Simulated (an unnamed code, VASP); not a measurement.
## Cross-check of IrO2 between VASP and the unnamed code

Aim: how closely do two programs agree when they are given the same cell, functional and k mesh? The cell is taken from a series of runs on this material, whose earlier steps may have relaxed, scaled, displaced or heated it; both programs get it as it stands.

Method: plane waves, with VASP 6.6.1 beside it; PBEsol, in the unnamed code.

### Step 1. Starting point

The structure is tetragonal, space group P4_2/mnm (No. 136). Conventional cell: a = 4.427 Å, b = 4.427 Å, c = 3.174 Å, α = 90.00°, β = 90.00°, γ = 90.00°. Nearest to O lie 3 Ir at 1.94 to 1.98 Å. Nearest to Ir lie 6 O at 1.94 to 1.98 Å. Farther neighbours and most contacts between anions are not listed.

### Step 2. VASP: zone-centre phonons, PBEsol

Second derivatives magnify differences that forces hide, and they need a tight electronic threshold.

Lines of VASP's logs that name or quote its potential files are left out.

File INCAR:

```
SYSTEM = IrO2
PREC = Accurate
ENCUT = 600
EDIFF = 1E-08
NELM = 120
ISMEAR = 1
SIGMA = 0.2
LREAL = .FALSE.
ALGO = Normal
GGA = PS
NBANDS = 27
LASPH = .TRUE.
LORBIT = 11
LWAVE = .FALSE.
LCHARG = .FALSE.
ISIF = 2
IBRION = 8
GGA_COMPAT = .FALSE.
KPAR = 2
```

File POSCAR:

```
IrO2
1.0
    4.4266101755      0.0000000000      0.0000000000
    0.0000000000      4.4266101755      0.0000000000
    0.0000000000      0.0000000000      3.1738865803
O Ir
4 2
Direct
    0.3099537674      0.3099537674      0.0000000000
    0.1900462326      0.8099537674      0.5000000000
    0.6900462326      0.6900462326      0.0000000000
    0.8099537674      0.1900462326      0.5000000000
    0.0000000000      0.0000000000      0.0000000000
    0.5000000000      0.5000000000      0.5000000000
```

File KPOINTS:

```
Automatic mesh
0
Gamma
8 8 12
0 0 0
```

PAW data sets: O and Ir (PBE family, release 64).

Run with:

```sh
mpirun -np 2 vasp_std
```

Numbers of over 12 decimals in the logs are rounded to 6 here.

Log:

```text
[banner, memory and clock lines left out]
running    2 mpi-ranks, on    1 nodes
 distrk:  each k-point on    1 cores,    2 groups
 distr:  one band on    1 cores,    1 groups

 POSCAR found type information on POSCAR O Ir
 POSCAR found :  2 types and       6 ions
|                                                                             |
|               ----> ADVICE to this user running VASP <----                  |
|                                                                             |
|     You enforced a specific xc type in the INCAR file but a different       |
|     [... a line on the potential file left out ...]
|     I HOPE YOU KNOW WHAT YOU ARE DOING!                                     |
|                                                                             |

 LDA part: xc-table for (Slater+PW92), standard interpolation
 POSCAR, INCAR and KPOINTS ok, starting setup
 FFT: planning ... GRIDC
 FFT: planning ... GRID_SOFT
 FFT: planning ... GRID
 WAVECAR not read
 entering main loop
       N       E                     dE             d eps       ncg     rms          rms(c)
DAV:   1     0.506601864609E+03    0.50660E+03   -0.23333E+04  5670   0.175E+03
DAV:   2     0.664807357100E+01   -0.49995E+03   -0.48306E+03  5755   0.470E+02
DAV:   3    -0.505359057818E+02   -0.57184E+02   -0.55141E+02  7659   0.163E+02
DAV:   4    -0.527529664585E+02   -0.22171E+01   -0.21969E+01  6739   0.308E+01
DAV:   5    -0.528055627061E+02   -0.52596E-01   -0.52542E-01  7294   0.488E+00    0.512E+01
DAV:   6    -0.461949501854E+02    0.66106E+01   -0.32460E+01  8462   0.561E+01    0.220E+01
DAV:   7    -0.456651451696E+02    0.52981E+00   -0.42232E+00  8514   0.261E+01    0.154E+01
DAV:   8    -0.455321769773E+02    0.13297E+00   -0.47768E-01  8671   0.835E+00    0.679E-01
DAV:   9    -0.455283057671E+02    0.38712E-02   -0.32686E-02  6015   0.130E+00    0.358E-01
DAV:  10    -0.455266330783E+02    0.16727E-02   -0.88646E-03  7085   0.101E+00    0.322E-01
DAV:  11    -0.455264972208E+02    0.13586E-03   -0.84949E-04  8442   0.262E-01    0.681E-02
DAV:  12    -0.455264898129E+02    0.74079E-05   -0.81238E-05  6507   0.707E-02    0.844E-03
DAV:  13    -0.455264897494E+02    0.63428E-07   -0.45095E-06  8464   0.226E-02    0.579E-03
DAV:  14    -0.455264893922E+02    0.35729E-06   -0.47101E-07  8605   0.932E-03    0.993E-04
DAV:  15    -0.455264893347E+02    0.57485E-07   -0.53706E-08  6361   0.165E-03    0.244E-04
DAV:  16    -0.455264893377E+02   -0.30450E-08   -0.22490E-09  3381   0.390E-04
   1 F= -.45526489E+02 E0= -.45527797E+02  d E =0.392252E-02
 Linear response reoptimize wavefunctions to high precision
DAV:   1    -0.455264893368E+02    0.88448E-09   -0.57963E-10  3360   0.211E-04
DAV:   2    -0.455264893369E+02   -0.29104E-10   -0.75844E-11  3204   0.782E-05
 Linear response DOF=           4
 Linear response progress:
  Degree of freedom:   1/  4
       N       E                     dE             d eps       ncg     rms          rms(c)
RMM:   1    -0.374555331189E+00   -0.37456E+00    0.34783E-01 28682   0.360E+00
RMM:   2    -0.367225155515E+00    0.73302E-02   -0.91431E-03 17657   0.764E-01    0.460E-01
RMM:   3    -0.368752571959E+00   -0.15274E-02   -0.19677E-03 19195   0.247E-01    0.353E-01
RMM:   4    -0.369089816056E+00   -0.33724E-03   -0.42486E-04 16461   0.152E-01    0.165E-01
RMM:   5    -0.370053491575E+00   -0.96368E-03   -0.18981E-04 16444   0.959E-02    0.244E-02
RMM:   6    -0.370065497518E+00   -0.12006E-04   -0.50049E-05 21066   0.318E-02    0.103E-02
RMM:   7    -0.369968016067E+00    0.97481E-04   -0.77131E-06 18886   0.144E-02    0.453E-03
RMM:   8    -0.369970417336E+00   -0.24013E-05   -0.22957E-07 20870   0.460E-03    0.142E-03
RMM:   9    -0.369971404044E+00   -0.98671E-06    0.60880E-08 21056   0.129E-03    0.961E-04
RMM:  10    -0.369972455367E+00   -0.10513E-05    0.31443E-08 20430   0.613E-04    0.190E-04
RMM:  11    -0.369973947503E+00   -0.14921E-05    0.94687E-10 21485   0.228E-04    0.854E-05
RMM:  12    -0.369974104438E+00   -0.15693E-06   -0.15564E-08 21418   0.913E-05    0.380E-05
RMM:  13    -0.369974149788E+00   -0.45349E-07   -0.14288E-08 21781   0.533E-05    0.847E-06
RMM:  14    -0.369974179038E+00   -0.29251E-07   -0.11633E-08 22430   0.324E-05    0.496E-06
RMM:  15    -0.369974188113E+00   -0.90745E-08   -0.74916E-09 21598   0.276E-05    0.151E-06
 first order change of Fermi-energy  -0.45145E-01
 force on displaced ion       1 direction 1 : -20.740 -14.731   0.000
 Linear response progress:
  Degree of freedom:   2/  4
       N       E                     dE             d eps       ncg     rms          rms(c)
RMM:   1    -0.358835201511E+00   -0.35884E+00    0.41760E-01 26559   0.361E+00
RMM:   2    -0.353015486647E+00    0.58197E-02   -0.74275E-03 15613   0.776E-01    0.308E-01
RMM:   3    -0.354226825110E+00   -0.12113E-02   -0.18552E-03 18448   0.208E-01    0.168E-01
RMM:   4    -0.355396590218E+00   -0.11698E-02   -0.26113E-04 16873   0.939E-02    0.249E-02
RMM:   5    -0.355449530796E+00   -0.52941E-04   -0.26744E-05 19536   0.267E-02    0.712E-03
RMM:   6    -0.355391064329E+00    0.58466E-04   -0.21738E-06 18003   0.812E-03    0.438E-03
RMM:   7    -0.355371833524E+00    0.19231E-04   -0.39431E-07 17693   0.333E-03    0.222E-03
RMM:   8    -0.355369348894E+00    0.24846E-05    0.12538E-08 19701   0.110E-03    0.106E-03
RMM:   9    -0.355368336560E+00    0.10123E-05   -0.30692E-08 19076   0.501E-04    0.330E-04
RMM:  10    -0.355367421421E+00    0.91514E-06   -0.18860E-08 19555   0.191E-04    0.645E-05
RMM:  11    -0.355367304548E+00    0.11687E-06   -0.78592E-09 19651   0.774E-05    0.370E-05
RMM:  12    -0.355367271690E+00    0.32858E-07   -0.42986E-09 19544   0.521E-05    0.124E-05
RMM:  13    -0.355367268620E+00    0.30697E-08   -0.15909E-09 20850   0.324E-05    0.416E-06
 first order change of Fermi-energy  -0.27122E-04
 force on displaced ion       1 direction 3 :  -0.001  -0.001 -24.513
 Linear response progress:
  Degree of freedom:   3/  4
       N       E                     dE             d eps       ncg     rms          rms(c)
RMM:   1    -0.214129977857E+00   -0.21413E+00   -0.19096E-01 30108   0.302E+00
RMM:   2    -0.190663655206E+00    0.23466E-01   -0.13671E-02 18125   0.985E-01    0.283E-01
RMM:   3    -0.189823273204E+00    0.84038E-03   -0.44779E-03 20000   0.342E-01    0.210E-01
RMM:   4    -0.189414290145E+00    0.40898E-03   -0.10195E-03 19730   0.181E-01    0.111E-01
RMM:   5    -0.189608281068E+00   -0.19399E-03   -0.62909E-04 20188   0.127E-01    0.288E-02
RMM:   6    -0.189737440533E+00   -0.12916E-03   -0.95168E-05 19001   0.608E-02    0.162E-02
RMM:   7    -0.189745970711E+00   -0.85302E-05   -0.21014E-05 19352   0.223E-02    0.248E-03
RMM:   8    -0.189743496272E+00    0.24744E-05   -0.15217E-06 21094   0.578E-03    0.217E-03
RMM:   9    -0.189739509660E+00    0.39866E-05   -0.24187E-07 19906   0.155E-03    0.125E-03
RMM:  10    -0.189736706496E+00    0.28032E-05    0.33107E-07 19914   0.170E-03    0.161E-04
RMM:  11    -0.189736695410E+00    0.11086E-07    0.87879E-08 20992   0.510E-04    0.123E-04
RMM:  12    -0.189736895170E+00   -0.19976E-06   -0.42024E-08 20522   0.152E-04    0.456E-05
RMM:  13    -0.189736958297E+00   -0.63127E-07   -0.38797E-09 21886   0.798E-05    0.133E-05
RMM:  14    -0.189736994874E+00   -0.36577E-07    0.72956E-09 22074   0.405E-05    0.417E-06
RMM:  15    -0.189737042739E+00   -0.47865E-07    0.55321E-09 22652   0.297E-05    0.106E-06
RMM:  16    -0.189737044719E+00   -0.19803E-08    0.66975E-09 18287   0.255E-05    0.378E-07
 first order change of Fermi-energy   0.19711E-03
 force on displaced ion       5 direction 1 : -41.414   0.532   0.000
 Linear response progress:
  Degree of freedom:   4/  4
       N       E                     dE             d eps       ncg     rms          rms(c)
RMM:   1    -0.195146236136E+00   -0.19515E+00   -0.16157E-01 18157   0.293E+00
RMM:   2    -0.176123463611E+00    0.19023E-01   -0.12607E-02 10816   0.898E-01    0.297E-01
RMM:   3    -0.175610908664E+00    0.51255E-03   -0.12199E-03 11880   0.217E-01    0.180E-01
RMM:   4    -0.175856021962E+00   -0.24511E-03   -0.14231E-03 11563   0.194E-01    0.291E-02
RMM:   5    -0.175845673161E+00    0.10349E-04   -0.62779E-05 12002   0.503E-02    0.203E-02
RMM:   6    -0.175889641934E+00   -0.43969E-04   -0.23317E-05 11070   0.288E-02    0.107E-02
RMM:   7    -0.175903365859E+00   -0.13724E-04    0.50862E-07 11633   0.105E-02    0.131E-03
RMM:   8    -0.175904069681E+00   -0.70382E-06   -0.86584E-07 12794   0.262E-03    0.770E-04
RMM:   9    -0.175902530269E+00    0.15394E-05   -0.17104E-07 12446   0.782E-04    0.340E-04
RMM:  10    -0.175901417824E+00    0.11124E-05   -0.22434E-07 12666   0.449E-04    0.938E-05
RMM:  11    -0.175901570394E+00   -0.15257E-06   -0.36695E-08 12461   0.151E-04    0.315E-05
RMM:  12    -0.175901624357E+00   -0.53963E-07   -0.24993E-10 13117   0.826E-05    0.764E-06
RMM:  13    -0.175901632366E+00   -0.80095E-08   -0.24658E-08 13625   0.339E-05    0.392E-06
 first order change of Fermi-energy   0.25799E-03
 force on displaced ion       5 direction 3 :  -0.000  -0.000 -43.968
 Linear response finished
```

OUTCAR, selected parts (step 2):

```text
ion  position               nearest neighbor table
   1  0.310  0.310  0.000-   5 1.94   6 1.98   6 1.98
   2  0.190  0.810  0.500-   6 1.94   5 1.98   5 1.98
   3  0.690  0.690  0.000-   5 1.94   6 1.98   6 1.98
   4  0.810  0.190  0.500-   6 1.94   5 1.98   5 1.98
   5  0.000  0.000  0.000-   1 1.94   3 1.94   2 1.98   4 1.98   2 1.98   4 1.98
   6  0.500  0.500  0.500-   2 1.94   4 1.94   3 1.98   1 1.98   1 1.98   3 1.98

  LATTYP: Found a simple tetragonal cell.
 ALAT       =     4.4266101755
 C/A-ratio  =     0.7170016004

 Subroutine GETGRP returns: Found 16 space group operations
 (whereof  8 operations were pure point group operations)

The static configuration has the point symmetry D_2h.
 The point group associated with its full space group is D_4h.

 Found    105 irreducible k-points:

   k-points           NKPTS =    105   k-points in BZ     NKDIM =    105   number of bands    NBANDS=     27

   dimension x,y,z NGX =    36 NGY =   36 NGZ =   28
   dimension x,y,z NGXF=    72 NGYF=   72 NGZF=   56

   ENCUT  =  600.0 eV  44.10 Ry    6.64 a.u.   8.84  8.84  6.34*2*pi/ulx,y,z

   NELECT =      42.0000    total number of electrons

 k-points in reciprocal lattice and weights: Automatic mesh
   0.00000000  0.00000000  0.00000000       0.001
   0.12500000  0.00000000  0.00000000       0.005
   0.25000000  0.00000000  0.00000000       0.005
   0.37500000  0.00000000  0.00000000       0.005
   0.50000000  0.00000000  0.00000000       0.003
   0.12500000  0.12500000  0.00000000       0.005
   0.25000000  0.12500000  0.00000000       0.010
   0.37500000  0.12500000  0.00000000       0.010
   0.50000000  0.12500000  0.00000000       0.005
[...]
-----------------------------------------------------------------------------------
    total drift:                                0.000000      0.000000     -0.000000

 Eigenvectors and eigenvalues of the dynamical matrix
 ----------------------------------------------------

   1 f  =   23.811465 THz   149.611850 2PiTHz  794.264992 cm-1    98.476264 meV
             X         Y         Z           dx          dy          dz
      1.372045  1.372045  0.000000     0.353553    0.353553    0.000000
      0.841261  3.585350  1.586943    -0.353553    0.353553   -0.000000
      3.054566  3.054566  0.000000    -0.353553   -0.353553   -0.000000
      3.585350  0.841261  1.586943     0.353553   -0.353553    0.000000
      0.000000  0.000000  0.000000     0.000000    0.000000    0.000000
      2.213305  2.213305  1.586943     0.000000    0.000000    0.000000

   2 f  =   23.782516 THz   149.429955 2PiTHz  793.299342 cm-1    98.356539 meV
             X         Y         Z           dx          dy          dz
      1.372045  1.372045  0.000000     0.237634    0.192142   -0.000000
      0.841261  3.585350  1.586943    -0.442231    0.419544   -0.000000
      3.054566  3.054566  0.000000     0.237634    0.192142   -0.000000
      3.585350  0.841261  1.586943    -0.442231    0.419544    0.000000
      0.000000  0.000000  0.000000     0.079018   -0.183052    0.000000
      2.213305  2.213305  1.586943     0.038955   -0.169652    0.000000

   3 f  =   23.782516 THz   149.429955 2PiTHz  793.299342 cm-1    98.356539 meV
             X         Y         Z           dx          dy          dz
      1.372045  1.372045  0.000000     0.419544    0.442231    0.000000
      0.841261  3.585350  1.586943     0.192142   -0.237634   -0.000000
      3.054566  3.054566  0.000000     0.419544    0.442231   -0.000000
      3.585350  0.841261  1.586943     0.192142   -0.237634    0.000000
      0.000000  0.000000  0.000000    -0.169652   -0.038955    0.000000
      2.213305  2.213305  1.586943    -0.183052   -0.079018    0.000000

   4 f  =   23.474571 THz   147.495077 2PiTHz  783.027392 cm-1    97.082980 meV
             X         Y         Z           dx          dy          dz
      1.372045  1.372045  0.000000     0.353553    0.353553    0.000000
      0.841261  3.585350  1.586943     0.353553   -0.353553   -0.000000
      3.054566  3.054566  0.000000    -0.353553   -0.353553   -0.000000
      3.585350  0.841261  1.586943    -0.353553    0.353553   -0.000000
      0.000000  0.000000  0.000000    -0.000000   -0.000000   -0.000000
      2.213305  2.213305  1.586943    -0.000000   -0.000000   -0.000000

   5 f  =   21.984556 THz   138.133040 2PiTHz  733.325856 cm-1    90.920777 meV
             X         Y         Z           dx          dy          dz
      1.372045  1.372045  0.000000     0.000000    0.000000    0.491821
      0.841261  3.585350  1.586943    -0.000000    0.000000   -0.491821
      3.054566  3.054566  0.000000     0.000000    0.000000    0.491821
      3.585350  0.841261  1.586943    -0.000000   -0.000000   -0.491821
      0.000000  0.000000  0.000000    -0.000000   -0.000000    0.127371
      2.213305  2.213305  1.586943     0.000000    0.000000   -0.127371

   6 f  =   21.450591 THz   134.778039 2PiTHz  715.514699 cm-1    88.712476 meV
             X         Y         Z           dx          dy          dz
      1.372045  1.372045  0.000000    -0.000000   -0.000000   -0.462940
      0.841261  3.585350  1.586943     0.000000   -0.000000   -0.462940
      3.054566  3.054566  0.000000    -0.000000   -0.000000   -0.462940
      3.585350  0.841261  1.586943     0.000000   -0.000000   -0.462940
      0.000000  0.000000  0.000000     0.000000    0.000000    0.267157
      2.213305  2.213305  1.586943     0.000000   -0.000000    0.267157

   7 f  =   17.813229 THz   111.923822 2PiTHz  594.185377 cm-1    73.669564 meV
             X         Y         Z           dx          dy          dz
      1.372045  1.372045  0.000000     0.000000    0.000000   -0.707058
      0.841261  3.585350  1.586943    -0.000000   -0.000000   -0.008331
      3.054566  3.054566  0.000000     0.000000   -0.000000    0.707058
      3.585350  0.841261  1.586943     0.000000    0.000000    0.008331
      0.000000  0.000000  0.000000     0.000000   -0.000000   -0.000000
      2.213305  2.213305  1.586943    -0.000000   -0.000000    0.000000

   8 f  =   17.813229 THz   111.923822 2PiTHz  594.185377 cm-1    73.669564 meV
             X         Y         Z           dx          dy          dz
      1.372045  1.372045  0.000000     0.000000   -0.000000   -0.008331
      0.841261  3.585350  1.586943    -0.000000    0.000000    0.707058
      3.054566  3.054566  0.000000     0.000000   -0.000000    0.008331
      3.585350  0.841261  1.586943     0.000000    0.000000   -0.707058
      0.000000  0.000000  0.000000     0.000000    0.000000   -0.000000
      2.213305  2.213305  1.586943    -0.000000    0.000000   -0.000000

   9 f  =   11.024826 THz    69.271027 2PiTHz  367.748625 cm-1    45.594998 meV
             X         Y         Z           dx          dy          dz
      1.372045  1.372045  0.000000     0.417211   -0.425117    0.000000
      0.841261  3.585350  1.586943     0.206259    0.221815   -0.000000
      3.054566  3.054566  0.000000     0.417211   -0.425117    0.000000
      3.585350  0.841261  1.586943     0.206259    0.221815    0.000000
      0.000000  0.000000  0.000000    -0.138947   -0.067388    0.000000
      2.213305  2.213305  1.586943    -0.221188    0.184822    0.000000

  10 f  =   11.024826 THz    69.271027 2PiTHz  367.748625 cm-1    45.594998 meV
             X         Y         Z           dx          dy          dz
      1.372045  1.372045  0.000000     0.221815   -0.206259   -0.000000
      0.841261  3.585350  1.586943    -0.425117   -0.417211   -0.000000
      3.054566  3.054566  0.000000     0.221815   -0.206259    0.000000
      3.585350  0.841261  1.586943    -0.425117   -0.417211    0.000000
      0.000000  0.000000  0.000000     0.184822    0.221188   -0.000000
      2.213305  2.213305  1.586943    -0.067388    0.138947    0.000000

  11 f  =   10.974296 THz    68.953533 2PiTHz  366.063099 cm-1    45.386019 meV
             X         Y         Z           dx          dy          dz
      1.372045  1.372045  0.000000    -0.353553    0.353553    0.000000
      0.841261  3.585350  1.586943    -0.353553   -0.353553   -0.000000
      3.054566  3.054566  0.000000     0.353553   -0.353553   -0.000000
      3.585350  0.841261  1.586943     0.353553    0.353553    0.000000
      0.000000  0.000000  0.000000     0.000000    0.000000    0.000000
      2.213305  2.213305  1.586943     0.000000   -0.000000   -0.000000

  12 f  =    7.386286 THz    46.409407 2PiTHz  246.379997 cm-1    30.547213 meV
             X         Y         Z           dx          dy          dz
      1.372045  1.372045  0.000000     0.050362   -0.020145    0.000000
      0.841261  3.585350  1.586943    -0.090206   -0.077502    0.000000
      3.054566  3.054566  0.000000     0.050362   -0.020145    0.000000
      3.585350  0.841261  1.586943    -0.090206   -0.077502   -0.000000
      0.000000  0.000000  0.000000    -0.631115   -0.233681   -0.000000
      2.213305  2.213305  1.586943     0.654452    0.290874    0.000000

  13 f  =    7.386286 THz    46.409407 2PiTHz  246.379997 cm-1    30.547213 meV
             X         Y         Z           dx          dy          dz
      1.372045  1.372045  0.000000     0.077502   -0.090206   -0.000000
      0.841261  3.585350  1.586943     0.020145    0.050362   -0.000000
      3.054566  3.054566  0.000000     0.077502   -0.090206   -0.000000
      3.585350  0.841261  1.586943     0.020145    0.050362    0.000000
      0.000000  0.000000  0.000000    -0.290874    0.654452    0.000000
      2.213305  2.213305  1.586943     0.233681   -0.631115   -0.000000
    [... 43 further lines ...]
      0.000000  0.000000  0.000000    -0.112315    0.644835   -0.000000
      2.213305  2.213305  1.586943    -0.113061    0.644965   -0.000000

 ELASTIC MODULI CONTR FROM IONIC RELAXATION (kBar)
 Direction    XX          YY          ZZ          XY          YZ          ZX
 --------------------------------------------------------------------------------
 XX        -263.3045    -98.6153    423.3306     -0.0000     -0.0000     -0.0000
 YY         -98.6153   -263.3045    423.3306     -0.0000      0.0000      0.0000
 ZZ         423.3306    423.3306   -990.3232      0.0000      0.0000     -0.0000
 XY          -0.0000     -0.0000      0.0000    -72.2126     -0.0000     -0.0000
 YZ          -0.0000      0.0000      0.0000     -0.0000   -799.5774      0.0000
 ZX          -0.0000      0.0000     -0.0000     -0.0000     -0.0000   -741.4984
 --------------------------------------------------------------------------------
```

This run has no spin polarisation, so a moment on Ir, if there is one, isn't seen. Energies printed during the response cycles are not total energies of the cell. The PAW data sets were made with PBE, which is usual practice but a small mismatch for other functionals.

(Continued in part 2 of 2.)

[Lines on the potential files, build, host, timing and source positions are cut from VASP's logs without a mark.]

[Logs are printed without paths, hosts, clocks, repeated set-up lines and the standing remarks that a program may print on its own settings, such as how far it seeks lower states.]

[Hosts, paths, dates, database ids (printed as entryN), source tags and the programs' standing remarks are cut or masked in the printed files.]

[VASP runs that did not converge can be left out without a line of their own.]
